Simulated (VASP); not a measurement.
# NaWO3 (Pm-3m) in VASP: notebook

NaWO3 is run at these levels: r2SCAN; tasks: single point.

Everything below comes from runs of VASP 6.6.1. Logs are shortened: lines on timing, memory, paths and dates and some standing lists are left out, and cuts for length are marked.

### Step 1. The cell of the first run

It takes space group Pm-3m (No. 221, cubic). Conventional cell: a = 3.850 Å, b = 3.850 Å, c = 3.850 Å, α = 90.00°, β = 90.00°, γ = 90.00°. Na (site symmetry m-3m) has 12 O at 2.72 Å and 8 W at 3.33 Å within 3.6 Å. Within 2.6 Å of W (site symmetry m-3m) lie 6 O at 1.93 Å. Within 2.6 Å of O (site symmetry 4/mmm) lie 2 W at 1.93 Å.

### Step 2. Single point, r2SCAN

POSCAR

```
NaWO3
1.0
    3.8500000000      0.0000000000      0.0000000000
    0.0000000000      3.8500000000      0.0000000000
    0.0000000000      0.0000000000      3.8500000000
Na W O
1 1 3
Direct
    0.0000000000      0.0000000000      0.0000000000
    0.5000000000      0.5000000000      0.5000000000
    0.5000000000      0.5000000000      0.0000000000
    0.0000000000      0.5000000000      0.5000000000
    0.5000000000      0.0000000000      0.5000000000
```

INCAR.step1

```
PREC = Accurate
ENCUT = 520
ISMEAR = 0
SIGMA = 0.15
LREAL = False
LASPH = True
NELM = 80
NBANDS = 28
GGA = PE
ALGO = Normal
EDIFF = 1E-4
LWAVE = True
LCHARG = False
```

INCAR.step2

```
PREC = Accurate
ENCUT = 520
EDIFF = 1E-7
ISMEAR = 0
SIGMA = 0.15
LREAL = False
LASPH = True
NELM = 80
ALGO = Normal
ISIF = 2
LWAVE = False
LCHARG = False
METAGGA = R2SCAN
LMIXTAU = True
NBANDS = 28
ISTART = 1
```

KPOINTS

```
Automatic mesh
0
Gamma
  12 12 12
```

Potentials or basis: VASP PAW PBE potentials, release 64 (Na_pv, W_sv, O).

The run is started by

```sh
$ cat potpaw_PBE.64/Na_pv/POTCAR potpaw_PBE.64/W_sv/POTCAR potpaw_PBE.64/O/POTCAR > POTCAR
$ cp INCAR.step1 INCAR
$ mpirun -np 1 vasp_std > vasp.out
$ cp INCAR.step2 INCAR
$ mpirun -np 1 vasp_std > vasp.out
```

OUTCAR:

```text
PREC = Accurate
   ENCUT = 520
   EDIFF = 1E-7
   ISMEAR = 0
   LREAL = False
   LASPH = True
   NELM = 80
   ISIF = 2
   METAGGA = R2SCAN
   ISTART = 1

 ion  position               nearest neighbor table
   1  0.000  0.000  0.000-
   2  0.500  0.500  0.500-   3 1.93   4 1.93   5 1.93   3 1.93   5 1.93   4 1.93
   3  0.500  0.500  0.000-   2 1.93   2 1.93
   4  0.000  0.500  0.500-   2 1.93   2 1.93
   5  0.500  0.000  0.500-   2 1.93   2 1.93

  LATTYP: Found a simple cubic cell.
 ALAT       =     3.8500000000

  Lattice vectors:

 A1 = (   3.8500000000,   0.0000000000,   0.0000000000)
 A2 = (   0.0000000000,   3.8500000000,   0.0000000000)
 A3 = (   0.0000000000,   0.0000000000,   3.8500000000)

Analysis of symmetry for initial positions (statically):
=====================================================================
 Subroutine PRICEL returns:
 Original cell was already a primitive cell.

 Routine SETGRP: Setting up the symmetry group for a
 simple cubic supercell.

 Subroutine GETGRP returns: Found 48 space group operations
 (whereof 48 operations were pure point group operations)
 out of a pool of 48 trial point group operations.

The static configuration has the point symmetry O_h .

Analysis of symmetry for dynamics (positions and initial velocities):
=====================================================================
 Subroutine PRICEL returns:
 Original cell was already a primitive cell.

 Routine SETGRP: Setting up the symmetry group for a
 simple cubic supercell.

 Subroutine GETGRP returns: Found 48 space group operations
 (whereof 48 operations were pure point group operations)
 out of a pool of 48 trial point group operations.

The dynamic configuration has the point symmetry O_h .

 Subroutine INISYM returns: Found 48 space group operations
 (whereof 48 operations are pure point group operations),
 and found     1 'primitive' translations

----------------------------------------------------------------------------------------

                                     Primitive cell

  volume of cell :      57.0666

  direct lattice vectors                    reciprocal lattice vectors
     3.850000000  0.000000000  0.000000000     0.259740260  0.000000000  0.000000000
     0.000000000  3.850000000  0.000000000     0.000000000  0.259740260  0.000000000
[... 91 lines left out ...]
   EDIFF  = 0.1E-06   stopping-criterion for ELM
   LREAL  =      F    real-space projection
   EDIFFG = 0.1E-05   stopping-criterion for IOM
   NSW    =      0    number of steps for IOM
   IBRION =     -1    ionic relax: 0-MD 1-quasi-New 2-CG
   NFREE  =      0    steps in history (QN), initial steepest desc. (CG)
   ISIF   =      2    stress and relaxation
   ISYM   =      2    0-nonsym 1-usesym 2-fastsym
   POTIM  = 0.5000    time-step for ionic-motion
   TEBEG  =    0.0;   TEEND  =   0.0 temperature during run
   PSTRESS=    0.0 pullay stress
   NELECT =      39.0000    total number of electrons
   NUPDOWN=      -1.0000    fix difference up-down
   EMIN   =  10.00;   EMAX   =-10.00  energy-range for DOS
   EFERMI =   0.00;   METHOD = LEGACY
   ISMEAR =     0;   SIGMA  =   0.15  broadening in eV -4-tet -1-fermi 0-gaus
   EFERMI_NEDOS =   21; number of points for ismear=-14 and -15
   IALGO  =     38    algorithm
   IMIX   =      4    mixing-type and parameters
     AMIX     =   0.40;   BMIX     =  1.00
     AMIX_MAG =   1.60;   BMIX_MAG =  1.00
  volume/ion in A,a.u.               =      11.41        77.02
  Fermi-wavevector in a.u.,A,eV,Ry     =   1.442012  2.725008 28.291948  2.079400
  Thomas-Fermi vector in A             =   2.560580
   LORBIT       =      0    0 simple, 1 ext, 2 COOP (PROOUT), +10 PAW based schemes
   METAGGA = R2SCAN    functional components
   LHFCALC =     F    Hartree Fock is set to
   AEXX    =    0.0000 exact exchange contribution
   IVDW    =     0    specifies the selected vdW correction
   LEPSILON=     F    determine dielectric tensor
   LRPA    =     F    only Hartree local field effects (RPA)
 non-spin polarized calculation
 Gauss-broadening in eV      SIGMA  =   0.15
  energy-cutoff  :      520.00
  volume of cell :       57.07
 maximum number of plane-waves:      1568
 NGX is ok and might be reduce to    30
   NGX = 15   NGY = 15   NGZ = 15

 number of electron      39.0000038 magnetization

 Free energy of the ion-electron system (eV)
  ---------------------------------------------------
  ext. energy  EPLUGINS =         0.00000000
  ---------------------------------------------------
  free energy    TOTEN  =       -84.21020302 eV

  energy without entropy =      -84.20154104  energy(sigma->0) =      -84.20587203

 E-fermi :   6.3817     XC(G=0): -11.6674

 val. band max:        6.3643975754   @ k =   0.5000   0.1667   0.1667
 cond. band min:       6.3983715875   @ k =   0.1667   0.1667   0.1667
 fundamental gap:      0.0339740121
 Fermi energy:         6.3817039440

 k-point     1 :       0.0000    0.0000    0.0000
  band No.  band energies     occupation
      1     -72.0815      2.00000
      2     -35.6814      2.00000
      3     -35.6814      2.00000
      4     -35.6814      2.00000
      5     -19.5195      2.00000
      6     -19.5195      2.00000
[... 733 lines left out ...]
     27      15.5649      0.00000
     28      16.8782      0.00000

 [... further k-points ...]

------------------------ aborting loop because EDIFF is reached ----------------------------------------

  FORCE on cell =-STRESS in cart. coord.  units (eV):
  Direction    XX          YY          ZZ          XY          YZ          ZX
  --------------------------------------------------------------------------------------
  -------------------------------------------------------------------------------------
  Total        2.4196431      2.4196431      2.4196431      0.0000000     -0.0000000     -0.0000000
  in kB       67.9328307     67.9328307     67.9328307      0.0000000     -0.0000000     -0.0000000
  external PRESSURE =      67.9328307 kB  Pullay stress =       0.0000000 kB

 VOLUME and BASIS-vectors are now :
 -----------------------------------------------------------------------------
  energy-cutoff  :      520.00
  volume of cell :       57.07
      direct lattice vectors                 reciprocal lattice vectors
     3.850000000  0.000000000  0.000000000     0.259740260  0.000000000  0.000000000
     0.000000000  3.850000000  0.000000000     0.000000000  0.259740260  0.000000000
     0.000000000  0.000000000  3.850000000     0.000000000  0.000000000  0.259740260

 POSITION                                       TOTAL-FORCE (eV/Angst)
 -----------------------------------------------------------------------------------
      0.00000      0.00000      0.00000         0.000000      0.000000      0.000000
      1.92500      1.92500      1.92500         0.000000      0.000000      0.000000
      1.92500      1.92500      0.00000         0.000000      0.000000      0.000000
      0.00000      1.92500      1.92500         0.000000      0.000000      0.000000
      1.92500      0.00000      1.92500         0.000000      0.000000      0.000000
 -----------------------------------------------------------------------------------
    total drift:                                0.000000      0.000000     -0.000000

  FREE ENERGIE OF THE ION-ELECTRON SYSTEM (eV)
  ---------------------------------------------------
  free  energy   TOTEN  =       -84.2102030241 eV

  energy  without entropy=      -84.2015410361  energy(sigma->0) =      -84.20587203
```

OUTCAR.step1:

```text
PREC = Accurate
   ENCUT = 520
   ISMEAR = 0
   LREAL = False
   LASPH = True
[... 976 lines left out ...]
      1.92500      1.92500      1.92500         0.000000      0.000000      0.000000
      1.92500      1.92500      0.00000         0.000000      0.000000      0.000000
      0.00000      1.92500      1.92500         0.000000      0.000000      0.000000
      1.92500      0.00000      1.92500         0.000000      0.000000      0.000000
 -----------------------------------------------------------------------------------
    total drift:                                0.000000      0.000000     -0.000000

  FREE ENERGIE OF THE ION-ELECTRON SYSTEM (eV)
  ---------------------------------------------------
  free  energy   TOTEN  =       -39.6263259522 eV

  energy  without entropy=      -39.6178952288  energy(sigma->0) =      -39.62211059
```

OSZICAR.step1:

```text
N       E                     dE             d eps       ncg     rms          rms(c)
DAV:   1     0.441602216365E+03    0.44160E+03   -0.21759E+04  4976   0.162E+03
DAV:   2    -0.101936629528E+02   -0.45180E+03   -0.43479E+03  5128   0.478E+02
DAV:   3    -0.462061611207E+02   -0.36012E+02   -0.35529E+02  5436   0.135E+02
DAV:   4    -0.469572894414E+02   -0.75113E+00   -0.74774E+00  5592   0.208E+01
DAV:   5    -0.469668384630E+02   -0.95490E-02   -0.95468E-02  5440   0.249E+00    0.448E+01
DAV:   6    -0.398366157638E+02    0.71302E+01   -0.25655E+01  5436   0.440E+01    0.126E+01
DAV:   7    -0.396900989774E+02    0.14652E+00   -0.15321E+00  5296   0.899E+00    0.115E+01
DAV:   8    -0.396549910991E+02    0.35108E-01   -0.30319E-01  5576   0.550E+00    0.608E+00
DAV:   9    -0.396293259628E+02    0.25665E-01   -0.29179E-02  5144   0.163E+00    0.158E+00
DAV:  10    -0.396262448268E+02    0.30811E-02   -0.12966E-02  5444   0.845E-01    0.862E-02
DAV:  11    -0.396263259522E+02   -0.81125E-04   -0.64403E-04  5580   0.228E-01
   1 F= -.39626326E+02 E0= -.39622111E+02  d E =-.843072E-02
```

Run time: 4.7 min. Hardware: 1 thread of Intel Xeon Platinum 8488C (Sapphire Rapids), shared host; peak memory 0.26 GiB.

What came out:

```yaml
Free_energy: -84.2102 eV
Pressure: 6.8 GPa
Band_gap_on_the_k_mesh: zero (an odd number of electrons rules out a gap without spin polarisation)
```

Levels at points of the mesh, in eV from the Fermi level:
```csv
k point,band 15,band 16,band 17,band 18,band 19,band 20,band 21,band 22,band 23,band 24
"(0.00, 0.00, 0.00)",-4.66,-4.66,-4.31,-4.31,-4.31,-1.59,-1.59,-1.59,2.63,3.35
"(0.50, 0.00, 0.00)",-6.03,-6.03,-5.06,-4.41,-4.41,-1.51,1.64,1.64,3.37,5.45
"(0.50, 0.50, 0.00)",-6.69,-5.50,-5.50,-5.37,-3.43,1.67,1.67,3.05,4.73,7.36
"(0.50, 0.50, 0.50)",-8.70,-8.70,-3.41,-3.41,-3.41,3.09,3.09,3.09,5.35,9.66
```

Caveat: the cell stands under pressure; the PAW data sets were made with another functional, which shifts forces and pressure a little; spin-orbit coupling is left out, which moves the levels of the heavy elements; an odd number of electrons without spin polarisation forces a metal; a magnetic or distorted state may lie lower.

### Step 3. Single point, r2SCAN

POSCAR is that of step 2.

INCAR.step1

```
PREC     = Accurate       # precision mode
ENCUT    = 520            # plane-wave cutoff, eV
ISMEAR   = 0              # smearing method
SIGMA    = 0.15           # smearing width, eV
LREAL    = False          # projectors in reciprocal space
LASPH    = True           # aspherical terms in the spheres
NELM     = 60             # most SCF steps
NBANDS   = 28             # bands
GGA      = PE             # functional
ALGO     = Normal         # electronic algorithm
EDIFF    = 1E-4           # SCF threshold, eV
LWAVE    = True           # write WAVECAR
LCHARG   = False          # write CHGCAR
```

INCAR.step2

```
PREC     = Accurate       # precision mode
ENCUT    = 520            # plane-wave cutoff, eV
EDIFF    = 1E-6           # SCF threshold, eV
ISMEAR   = 0              # smearing method
SIGMA    = 0.15           # smearing width, eV
LREAL    = False          # projectors in reciprocal space
LASPH    = True           # aspherical terms in the spheres
NELM     = 60             # most SCF steps
ALGO     = Normal         # electronic algorithm
ISIF     = 2              # what is computed and relaxed
LWAVE    = False          # write WAVECAR
LCHARG   = False          # write CHGCAR
METAGGA  = R2SCAN         # meta-GGA
LMIXTAU  = True         
NBANDS   = 28             # bands
ISTART   = 1
```

KPOINTS

```
regular mesh
0
Gamma
  14 14 14
```

Potentials or basis: VASP PAW PBE potentials, release 64 (Na_pv, W_sv, O).

The run is started by

```sh
$ cat potpaw_PBE.64/Na_pv/POTCAR potpaw_PBE.64/W_sv/POTCAR potpaw_PBE.64/O/POTCAR > POTCAR
$ cp INCAR.step1 INCAR
$ mpirun -np 1 vasp_std > vasp.out
$ cp INCAR.step2 INCAR
$ mpirun -np 1 vasp_std > vasp.out
```

Wall time 5.2 min (1 thread of Intel Xeon Platinum 8488C (Sapphire Rapids), shared host); peak memory 0.3 GiB.

It converged, with:

| Property | Result |
| --- | --- |
| Free energy | -84.2006 eV |
| Pressure | 6.9 GPa |
| Band gap on the k mesh | zero (an odd number of electrons rules out a gap without spin polarisation) |

Levels at points of the mesh, in eV from the Fermi level:
```csv
k point,band 15,band 16,band 17,band 18,band 19,band 20,band 21,band 22,band 23,band 24
"(0.00, 0.00, 0.00)",-4.58,-4.58,-4.23,-4.23,-4.23,-1.52,-1.52,-1.52,2.70,3.42
"(0.50, 0.00, 0.00)",-5.95,-5.95,-4.98,-4.33,-4.33,-1.43,1.71,1.71,3.44,5.52
"(0.50, 0.50, 0.00)",-6.62,-5.42,-5.42,-5.29,-3.35,1.75,1.75,3.12,4.81,7.43
"(0.50, 0.50, 0.50)",-8.63,-8.63,-3.33,-3.33,-3.33,3.16,3.16,3.16,5.43,9.73
```

Caveat: the cell stands under pressure; the PAW data sets were made with another functional, which shifts forces and pressure a little; spin-orbit coupling is left out, which moves the levels of the heavy elements; an odd number of electrons without spin polarisation forces a metal; a magnetic or distorted state may lie lower.
